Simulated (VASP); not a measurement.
# CaS (Oldhamite) (Fm-3m): thermal expansion, part 2 of 5

Wanted: volume, bulk modulus and heat capacity of CaS (Oldhamite) against temperature. The start is a cell from a database of measured crystal structures.

VASP 6.6.1; PBEsol; plane waves and PAW (Ca_sv, S).

So far. Step 3 (Second relaxation): Little changed from the start: no atom moved by 0.005 Å and no cell edge by 0.1 %.

The database entry behind the starting cell differs from later determinations by our own check (0.1 to 0.3 % short, probably kX units), so it need not match the best structure at ambient conditions.

### 4. Static energy at fixed volume, volume scale 1

Each volume needs its static energy, with shape and atoms relaxed at that volume.

INCAR reads:

```
SYSTEM = CaS
PREC = Accurate
ENCUT = 400
EDIFF = 1E-08
NELM = 100
ISMEAR = 0
SIGMA = 0.05
LREAL = .FALSE.
ALGO = Normal
GGA = PS
NBANDS = 14
LORBIT = 11
LWAVE = .FALSE.
LCHARG = .FALSE.
KPAR = 12
IBRION = 2
NSW = 30
ISIF = 4
EDIFFG = -0.002
```

POSCAR reads:

```
CaS
1.0
    0.0000000000      2.8197033113      2.8197033113
    2.8197033113      0.0000000000      2.8197033113
    2.8197033113      2.8197033113      0.0000000000
Ca S
1 1
Direct
    0.0000000000      0.0000000000      0.0000000000
    0.5000000000      0.5000000000      0.5000000000
```

KPOINTS reads:

```
Automatic mesh
0
Gamma
10 10 10
0 0 0
```

PAW data sets: Ca_sv and S (PBE family, release 64).

Launch:

```bash
mpirun -np 12 vasp_std
```

Output:

```text
[... set-up lines as in an earlier step ...]
 entering main loop
       N       E                     dE             d eps       ncg     rms          rms(c)
[... 12 cycles as in an earlier step ...]
DAV:  13    -0.109152530245E+02    0.12407E-06   -0.25853E-07  1608   0.404E-03    0.117E-03
DAV:  14    -0.109152529982E+02    0.26294E-07   -0.41224E-09   992   0.569E-04    0.640E-04
DAV:  15    -0.109152530116E+02   -0.13420E-07   -0.33335E-09   760   0.486E-04    0.207E-04
DAV:  16    -0.109152530158E+02   -0.41684E-08   -0.49438E-10   760   0.183E-04
   1 F= -.10915253E+02 E0= -.10915253E+02  d E =-.109153E+02
 curvature:   0.00 expect dE= 0.000E+00 dE for cont linesearch  0.000E+00
 trial: gam= 0.00000 g(F)=  0.633E-61 g(S)=  0.112E-32 ort = 0.000E+00 (trialstep = 0.100E+01)
 search vector abs. value=  0.100E-09
 reached required accuracy - stopping structural energy minimisation
```

The job ended after 4 s (12 MPI ranks of Intel Xeon 6975P-C (Granite Rapids), shared host; peak memory 2 GiB; 40 s of CPU time).

OUTCAR, selected parts (step 4):

```text
The static configuration has the point symmetry O_h .

 Found     47 irreducible k-points:

   NELECT =      16.0000    total number of electrons

 E-fermi :   3.1468

 k-point     1 :       0.0000    0.0000    0.0000
  band No.  band energies     occupation
    ...
      4     -17.0995      2.00000
      5      -8.5682      2.00000
      6       2.8621      2.00000
      7       2.8621      2.00000
      8       2.8621      2.00000
      9       6.9386      0.00000
     10       6.9386      0.00000
     11       6.9386      0.00000
     12       7.0143      0.00000
     13       7.5944      0.00000
    ...

 k-point     2 :       0.1000    0.0000    0.0000
  band No.  band energies     occupation
    ...
      4     -17.1010      2.00000
      5      -8.4911      2.00000
      6       2.3824      2.00000
      7       2.6979      2.00000
      8       2.6979      2.00000
      9       6.9382      0.00000
     10       7.0980      0.00000
     11       7.0980      0.00000
     12       7.5513      0.00000
     13       7.8777      0.00000
    ...

  Total        0.0016152      0.0016152      0.0016152      0.0000000     -0.0000000      0.0000000
  in kB        0.0577154      0.0577154      0.0577154      0.0000000     -0.0000000      0.0000000
  external PRESSURE =       0.0577154 kB  Pullay stress =       0.0000000 kB

 POSITION                                       TOTAL-FORCE (eV/Angst)
 -----------------------------------------------------------------------------------
      0.00000      0.00000      0.00000         0.000000      0.000000      0.000000
      2.81970      2.81970      2.81970         0.000000     -0.000000     -0.000000
 -----------------------------------------------------------------------------------
    total drift:                                0.000000      0.000000      0.000000

  FREE ENERGIE OF THE ION-ELECTRON SYSTEM (eV)
  ---------------------------------------------------
  free  energy   TOTEN  =       -10.9152530158 eV

  energy  without entropy=      -10.9152530158  energy(sigma->0) =      -10.91525302

[... 10 parts as in an earlier step ...]

[... 5 further parts left out ...]
```

Little changed from the start: no atom moved by 0.005 Å and no cell edge by 0.1 %.

Numbers from this step:

```yaml
scf_cycles: 16
pressure: 0.005772 GPa
```

### 5. Force constants in the supercell, volume scale 1

System of this step: CaS (Oldhamite). The cell holds 54 atoms: 27 Ca and 27 S. Cell: a = 11.963 Å, b = 11.963 Å, c = 11.963 Å, α = 60.0°, β = 60.0°, γ = 60.0°. It derives from CaS (Oldhamite), repeated 3×3×3.

Small displacements in a supercell give the force constants. They are interpolated to a mesh of wave vectors without the zone centre, which gives the lowest and highest frequency on that mesh and the vibrational free energy at this volume. The dipole term, which lifts longitudinal modes in polar crystals, is left out.

INCAR reads:

```
SYSTEM = CaS
PREC = Accurate
ENCUT = 400
EDIFF = 1E-07
NELM = 100
ISMEAR = 0
SIGMA = 0.05
LREAL = Auto
ALGO = Normal
GGA = PS
LWAVE = .FALSE.
LCHARG = .FALSE.
KPAR = 4
IBRION = 6
NSW = 1
NFREE = 2
POTIM = 0.015
ISIF = 0
ADDGRID = .TRUE.
```

POSCAR reads:

```
CaS
1.0
    0.0000000000      8.4591099339      8.4591099339
    8.4591099339      0.0000000000      8.4591099339
    8.4591099339      8.4591099339      0.0000000000
Ca S
27 27
Direct
    0.0000000000      0.0000000000      0.0000000000
    0.0000000000      0.0000000000      0.3333333333
    0.0000000000      0.0000000000      0.6666666667
    0.0000000000      0.3333333333      0.0000000000
    0.0000000000      0.3333333333      0.3333333333
    0.0000000000      0.3333333333      0.6666666667
    0.0000000000      0.6666666667      0.0000000000
    0.0000000000      0.6666666667      0.3333333333
    0.0000000000      0.6666666667      0.6666666667
    0.3333333333      0.0000000000      0.0000000000
    0.3333333333      0.0000000000      0.3333333333
    0.3333333333      0.0000000000      0.6666666667
    0.3333333333      0.3333333333      0.0000000000
    0.3333333333      0.3333333333      0.3333333333
    0.3333333333      0.3333333333      0.6666666667
    0.3333333333      0.6666666667      0.0000000000
    0.3333333333      0.6666666667      0.3333333333
    0.3333333333      0.6666666667      0.6666666667
    0.6666666667      0.0000000000      0.0000000000
    0.6666666667      0.0000000000      0.3333333333
    0.6666666667      0.0000000000      0.6666666667
    0.6666666667      0.3333333333      0.0000000000
    0.6666666667      0.3333333333      0.3333333333
    0.6666666667      0.3333333333      0.6666666667
    0.6666666667      0.6666666667      0.0000000000
    0.6666666667      0.6666666667      0.3333333333
    0.6666666667      0.6666666667      0.6666666667
    0.1666666667      0.1666666667      0.1666666667
    0.1666666667      0.1666666667      0.5000000000
    0.1666666667      0.1666666667      0.8333333333
    0.1666666667      0.5000000000      0.1666666667
    0.1666666667      0.5000000000      0.5000000000
    0.1666666667      0.5000000000      0.8333333333
    0.1666666667      0.8333333333      0.1666666667
    0.1666666667      0.8333333333      0.5000000000
    0.1666666667      0.8333333333      0.8333333333
    0.5000000000      0.1666666667      0.1666666667
    0.5000000000      0.1666666667      0.5000000000
    0.5000000000      0.1666666667      0.8333333333
    0.5000000000      0.5000000000      0.1666666667
    0.5000000000      0.5000000000      0.5000000000
    0.5000000000      0.5000000000      0.8333333333
    0.5000000000      0.8333333333      0.1666666667
    0.5000000000      0.8333333333      0.5000000000
    0.5000000000      0.8333333333      0.8333333333
    0.8333333333      0.1666666667      0.1666666667
    0.8333333333      0.1666666667      0.5000000000
    0.8333333333      0.1666666667      0.8333333333
    0.8333333333      0.5000000000      0.1666666667
    0.8333333333      0.5000000000      0.5000000000
    0.8333333333      0.5000000000      0.8333333333
    0.8333333333      0.8333333333      0.1666666667
    0.8333333333      0.8333333333      0.5000000000
    0.8333333333      0.8333333333      0.8333333333
```

KPOINTS reads:

```
Automatic mesh
0
Gamma
2 2 2
0 0 0
```

Launch:

```bash
mpirun -np 12 vasp_std
```

Output:

```text
[banner, memory and clock lines left out]
running   12 mpi-ranks, on    1 nodes
 distrk:  each k-point on    3 cores,    4 groups
 distr:  one band on    1 cores,    3 groups

 POSCAR found type information on POSCAR CaS
 POSCAR found :  2 types and      54 ions
 [... a notice as in an earlier step ...]

 [... a notice as in an earlier step ...]

 LDA part: xc-table for (Slater+PW92), standard interpolation
 POSCAR, INCAR and KPOINTS ok, starting setup
 FFT: planning ... GRIDC
 FFT: planning ... GRID_SOFT
 FFT: planning ... GRID
 WAVECAR not read
 entering main loop
       N       E                     dE             d eps       ncg     rms          rms(c)
DAV:   1     0.399930930453E+04    0.39993E+04   -0.17809E+05  1566   0.130E+03
DAV:   2     0.765240799445E+02   -0.39228E+04   -0.38130E+04  1773   0.415E+02
DAV:   3    -0.274908990121E+03   -0.35143E+03   -0.34759E+03  2088   0.105E+02
DAV:   4    -0.298966451093E+03   -0.24057E+02   -0.24012E+02  2565   0.262E+01
DAV:   5    -0.300840916591E+03   -0.18745E+01   -0.18740E+01  2448   0.520E+00    0.255E+01
DAV:   6    -0.295029856997E+03    0.58111E+01   -0.16478E+01  1854   0.487E+00    0.174E+01
DAV:   7    -0.294678432560E+03    0.35142E+00   -0.44750E+00  2052   0.308E+00    0.661E+00
DAV:   8    -0.294701852641E+03   -0.23420E-01   -0.90373E-01  1863   0.156E+00    0.106E+00
DAV:   9    -0.294699709046E+03    0.21436E-02   -0.72800E-02  2016   0.422E-01    0.408E-01
DAV:  10    -0.294707144547E+03   -0.74355E-02   -0.18512E-02  2349   0.209E-01    0.946E-02
DAV:  11    -0.294707173240E+03   -0.28692E-04   -0.14032E-03  2070   0.796E-02    0.355E-02
DAV:  12    -0.294707185834E+03   -0.12595E-04   -0.27427E-04  2142   0.321E-02    0.801E-03
DAV:  13    -0.294707182353E+03    0.34815E-05   -0.20581E-05  2448   0.603E-03    0.607E-03
DAV:  14    -0.294707181050E+03    0.13034E-05   -0.13375E-06  1908   0.210E-03    0.141E-03
DAV:  15    -0.294707181257E+03   -0.20780E-06   -0.48784E-07  1467   0.123E-03    0.623E-04
DAV:  16    -0.294707181376E+03   -0.11898E-06   -0.56007E-08  1062   0.532E-04    0.265E-04
DAV:  17    -0.294707181334E+03    0.42099E-07   -0.14393E-08   999   0.307E-04
   1 F= -.29470718E+03 E0= -.29470718E+03  d E =-.875763E-20
 Found     2 degrees of freedom:
 Finite differences POTIM= 0.01500 DOF=   2
 bond charge predicted
       N       E                     dE             d eps       ncg     rms          rms(c)
DAV:   1    -0.294705099128E+03    0.20822E-02   -0.73017E-01  2160   0.130E+00    0.272E-01
DAV:   2    -0.294706590597E+03   -0.14915E-02   -0.23874E-02  2286   0.287E-01    0.113E-01
DAV:   3    -0.294706564122E+03    0.26475E-04   -0.92161E-04  3195   0.400E-02    0.493E-02
DAV:   4    -0.294706555888E+03    0.82334E-05   -0.71239E-05  2592   0.141E-02    0.184E-02
DAV:   5    -0.294706555283E+03    0.60540E-06   -0.77535E-06  3411   0.458E-03    0.104E-02
DAV:   6    -0.294706555251E+03    0.31825E-07   -0.22207E-06  2943   0.206E-03    0.455E-03
DAV:   7    -0.294706555322E+03   -0.71159E-07   -0.40440E-07  2034   0.938E-04
   2 F= -.29470656E+03 E0= -.29470656E+03  d E =-.264304E-19
[...]
3 F= -.29470656E+03 E0= -.29470656E+03  d E =-.446083E-19
[...]
4 F= -.29470656E+03 E0= -.29470656E+03  d E =-.736811E-19
 Finite differences progress:
  Degree of freedom:   2/  2
  Displacement:        1/  2
  Total:               3/  4
 bond charge predicted
       N       E                     dE             d eps       ncg     rms          rms(c)
DAV:   1    -0.294703580427E+03    0.29771E-02   -0.95393E-01  2106   0.884E-01    0.491E-01
DAV:   2    -0.294706858692E+03   -0.32783E-02   -0.39185E-02  2466   0.254E-01    0.231E-01
DAV:   3    -0.294706722617E+03    0.13607E-03   -0.20593E-03  3411   0.600E-02    0.142E-01
DAV:   4    -0.294706532525E+03    0.19009E-03   -0.88032E-04  2673   0.591E-02    0.801E-02
DAV:   5    -0.294706551343E+03   -0.18818E-04   -0.21290E-04  2376   0.213E-02    0.197E-02
DAV:   6    -0.294706550531E+03    0.81170E-06   -0.15098E-05  3681   0.538E-03    0.148E-02
DAV:   7    -0.294706549148E+03    0.13834E-05   -0.48395E-06  2457   0.397E-03    0.414E-03
DAV:   8    -0.294706549199E+03   -0.51572E-07   -0.99090E-07  2052   0.196E-03
   5 F= -.29470655E+03 E0= -.29470655E+03  d E =-.839018E-19
 Finite differences progress:
  Degree of freedom:   2/  2
  Displacement:        2/  2
  Total:               4/  4
```

Wall time 13 min (12 MPI ranks); peak memory 14 GiB; 2.5 h of CPU time.

From OUTCAR (step 5):

```text
   k-points           NKPTS =      3   k-points in BZ     NKDIM =      3   number of bands    NBANDS=    261

   ENCUT  =  400.0 eV  29.40 Ry    5.42 a.u.  19.51 19.51 19.51*2*pi/ulx,y,z

   NELECT =     432.0000    total number of electrons

 E-fermi :   3.1768

 k-point     1 :       0.0000    0.0000    0.0000
  band No.  band energies     occupation
    ...
    212       2.1378      2.00000
    213       2.1378      2.00000
    214       2.8631      2.00000
    215       2.8631      2.00000
    216       2.8631      2.00000
    217       5.3890      0.00000
    218       5.3896      0.00000
    219       5.3896      0.00000
    220       5.3896      0.00000
    221       5.3896      0.00000
    ...

 POSITION                                       TOTAL-FORCE (eV/Angst)
 -----------------------------------------------------------------------------------
      0.00000      0.00000      0.00000         0.000009      0.001446      0.001446
      2.81970      2.81970      0.00000        -0.006004      0.000000      0.000047
      5.63941      5.63941      0.00000        -0.000026      0.001394     -0.001394
      2.81970      0.00000      2.81970        -0.006004      0.000047      0.000000
      5.63941      2.81970      2.81970        -0.019566      0.000000      0.000000
      8.45911      5.63941      2.81970         0.001432      0.002253      0.000000
      5.63941      0.00000      5.63941        -0.000026     -0.001394      0.001394
      8.45911      2.81970      5.63941         0.001432      0.000000      0.002253
     11.27881      5.63941      5.63941         0.000146     -0.000031     -0.000031
      0.00000      2.81970      2.81970        -0.021677      0.000000      0.000000
      2.81970      5.63941      2.81970        -0.006004     -0.000047      0.000000
      5.63941      8.45911      2.81970         0.001390      0.002310      0.000000
      2.81970      2.81970      5.63941        -0.006004      0.000000     -0.000047
      5.63941      5.63941      5.63941        -0.000026      0.001394      0.001394
      8.45911      8.45911      5.63941         0.000009      0.001446     -0.001446
      5.63941      2.81970      8.45911         0.001390      0.000000      0.002310
      8.45911      5.63941      8.45911         0.000009     -0.001446      0.001446
     11.27881      8.45911      8.45911         0.000146      0.000031      0.000031
      0.00000      5.63941      5.63941         0.000009     -0.001446     -0.001446
      2.81970      8.45911      5.63941         0.000146      0.000031     -0.000031
      5.63941     11.27881      5.63941         0.001390      0.000000     -0.002310
      2.81970      5.63941      8.45911         0.000146     -0.000031      0.000031
      5.63941      8.45911      8.45911        -0.000026     -0.001394     -0.001394
      8.45911     11.27881      8.45911         0.001432      0.000000     -0.002253
[...]
-----------------------------------------------------------------------------------
    total drift:                                0.000403     -0.000000     -0.000003

  FREE ENERGIE OF THE ION-ELECTRON SYSTEM (eV)
  ---------------------------------------------------
  free  energy   TOTEN  =      -294.7065491994 eV

  energy  without entropy=     -294.7065491994  energy(sigma->0) =     -294.70654920

 Eigenvectors and eigenvalues of the dynamical matrix
 ----------------------------------------------------

   1 f  =    9.463607 THz    59.461597 2PiTHz  315.671955 cm-1    39.138317 meV
             X         Y         Z           dx          dy          dz
      0.000000  0.000000  0.000000     0.048463    0.043403    0.024833
      2.819703  2.819703  0.000000     0.002408   -0.002651    0.178403
      5.639407  5.639407  0.000000    -0.043282   -0.048341    0.053707
      2.819703  0.000000  2.819703     0.072605    0.126776    0.048976
      5.639407  2.819703  2.819703    -0.112400   -0.058229    0.063595
      8.459110  5.639407  2.819703    -0.041462    0.012709    0.055528
      5.639407  0.000000  5.639407    -0.085624    0.114619   -0.109253
      8.459110  2.819703  5.639407    -0.154000    0.046243    0.021994
     11.278813  5.639407  5.639407    -0.060740    0.139503    0.036249
      0.000000  2.819703  2.819703     0.197250    0.002131   -0.016439
      2.819703  5.639407  2.819703     0.012245   -0.182874   -0.001820
      5.639407  8.459110  2.819703     0.083184   -0.111936   -0.009888
      2.819703  2.819703  5.639407     0.082442   -0.053447   -0.131247
      5.639407  5.639407  5.639407     0.014066   -0.121824   -0.000000
      8.459110  8.459110  5.639407     0.107326   -0.028563    0.014255
      5.639407  2.819703  8.459110     0.040842    0.051024   -0.172848
      8.459110  5.639407  8.459110    -0.005213    0.004970   -0.019278
     11.278813  8.459110  8.459110    -0.050903   -0.040721   -0.143974
      0.000000  5.639407  5.639407     0.046674   -0.017679   -0.036249
      2.819703  8.459110  5.639407    -0.021702   -0.086056    0.094998
      5.639407 11.278813  5.639407     0.071558    0.007205    0.109253
      2.819703  5.639407  8.459110     0.048495    0.043371   -0.034429
      5.639407  8.459110  8.459110     0.002440   -0.002683    0.119141
      8.459110 11.278813  8.459110    -0.043250   -0.048373   -0.005555
[...]
11.278813 11.278813 14.098517     0.079995   -0.051861   -0.127351
     14.098517 14.098517 14.098517     0.013648   -0.118207   -0.000000

   2 f  =    9.463607 THz    59.461597 2PiTHz  315.671955 cm-1    39.138317 meV
             X         Y         Z           dx          dy          dz
      0.000000  0.000000  0.000000    -0.033159   -0.063135   -0.089788
      2.819703  2.819703  0.000000    -0.008786   -0.038762   -0.075701
      5.639407  5.639407  0.000000     0.086910    0.056933   -0.017008
      2.819703  0.000000  2.819703     0.073775   -0.131610    0.017147
      5.639407  2.819703  2.819703     0.156113   -0.049273    0.089198
      8.459110  5.639407  2.819703     0.078190   -0.127195   -0.025728
      5.639407  0.000000  5.639407     0.044327    0.052227   -0.012302
      8.459110  2.819703  5.639407    -0.046954   -0.039054   -0.113869
     11.278813  5.639407  5.639407    -0.009223   -0.001323   -0.113141
      0.000000  2.819703  2.819703    -0.021155   -0.036679   -0.063332
      2.819703  5.639407  2.819703     0.061182    0.045658    0.008720
      5.639407  8.459110  2.819703    -0.016741   -0.032265   -0.106206
      2.819703  2.819703  5.639407     0.143743   -0.047189    0.101567
      5.639407  5.639407  5.639407     0.052462   -0.138471    0.000000
      8.459110  8.459110  5.639407     0.090194   -0.100739    0.000728
      5.639407  2.819703  8.459110    -0.059323   -0.036971   -0.101500
      8.459110  5.639407  8.459110    -0.034951   -0.012598   -0.087413
     11.278813  8.459110  8.459110     0.060745    0.083098   -0.028720
      0.000000  5.639407  5.639407    -0.043239    0.139793    0.113141
      2.819703  8.459110  5.639407    -0.134521    0.048512    0.011574
      5.639407 11.278813  5.639407    -0.096789    0.086244    0.012302
      2.819703  5.639407  8.459110    -0.051959   -0.044335    0.104421
      5.639407  8.459110  8.459110    -0.027586   -0.019963    0.118508
      8.459110 11.278813  8.459110     0.068110    0.075733    0.177201
[...]
11.278813 11.278813 14.098517     0.139476   -0.045789    0.098552
     14.098517 14.098517 14.098517     0.050905   -0.134360   -0.000000

   3 f  =    9.463607 THz    59.461597 2PiTHz  315.671955 cm-1    39.138317 meV
             X         Y         Z           dx          dy          dz
    [... 9114 further lines ...]
      8.459110  8.459110 14.098517    -0.006877   -0.128212    0.000000
     11.278813 11.278813 14.098517    -0.006877   -0.128212    0.000000
     14.098517 14.098517 14.098517    -0.006877   -0.128212    0.000000

 ELASTIC MODULI CONTR FROM IONIC RELAXATION (kBar)
 Direction    XX          YY          ZZ          XY          YZ          ZX
 --------------------------------------------------------------------------------
 XX           0.0000      0.0000      0.0000      0.0000      0.0000      0.0000
 YY           0.0000      0.0000      0.0000      0.0000      0.0000      0.0000
 ZZ           0.0000      0.0000      0.0000      0.0000      0.0000      0.0000
 XY           0.0000      0.0000      0.0000      0.0000      0.0000      0.0000
 YZ           0.0000      0.0000      0.0000      0.0000      0.0000      0.0000
 ZX           0.0000      0.0000      0.0000      0.0000      0.0000      0.0000
 --------------------------------------------------------------------------------

[... 1 part as in an earlier step ...]

[... 11 further parts left out ...]
```

The last energy, forces, stress and levels in OUTCAR belong to the last displaced cell, not to the cell of POSCAR.

This step gave:

| Item | Value |
| --- | --- |
| electrons | 432 |
| bands | 261 |
| irreducible k-points | 3 |
| lowest frequency | 10.16 cm⁻¹ |
| highest frequency | 316.1 cm⁻¹ |
| zero point energy | 36.95 meV/atom |
| free energy 300 | -4.548 meV/atom |

Vibrational free energy against temperature:

```csv
temperature (K),vibrational free energy (meV/atom)
0,36.9
40,36.9
80,35.8
120,32.8
160,27.6
200,20.5
240,11.6
280,1.18
320,-10.6
360,-23.6
400,-37.6
440,-52.7
480,-68.6
520,-85.4
560,-103
600,-121
640,-140
680,-160
720,-180
760,-201
800,-222
840,-244
```

(Continued in part 3 of 5.)

[Lines on the potential files, build, host, timing and source positions are cut from VASP's logs without a mark.]

[Logs are printed without paths, hosts, clocks, repeated set-up lines and the standing remarks that a program may print on its own settings, such as how far it seeks lower states.]

[Hosts, paths, dates, database ids (printed as entryN), source tags and the programs' standing remarks are cut or masked in the printed files.]

[In band tables of VASP the shares of atoms and orbitals are scaled to a sum of 1 inside the atoms' spheres.]
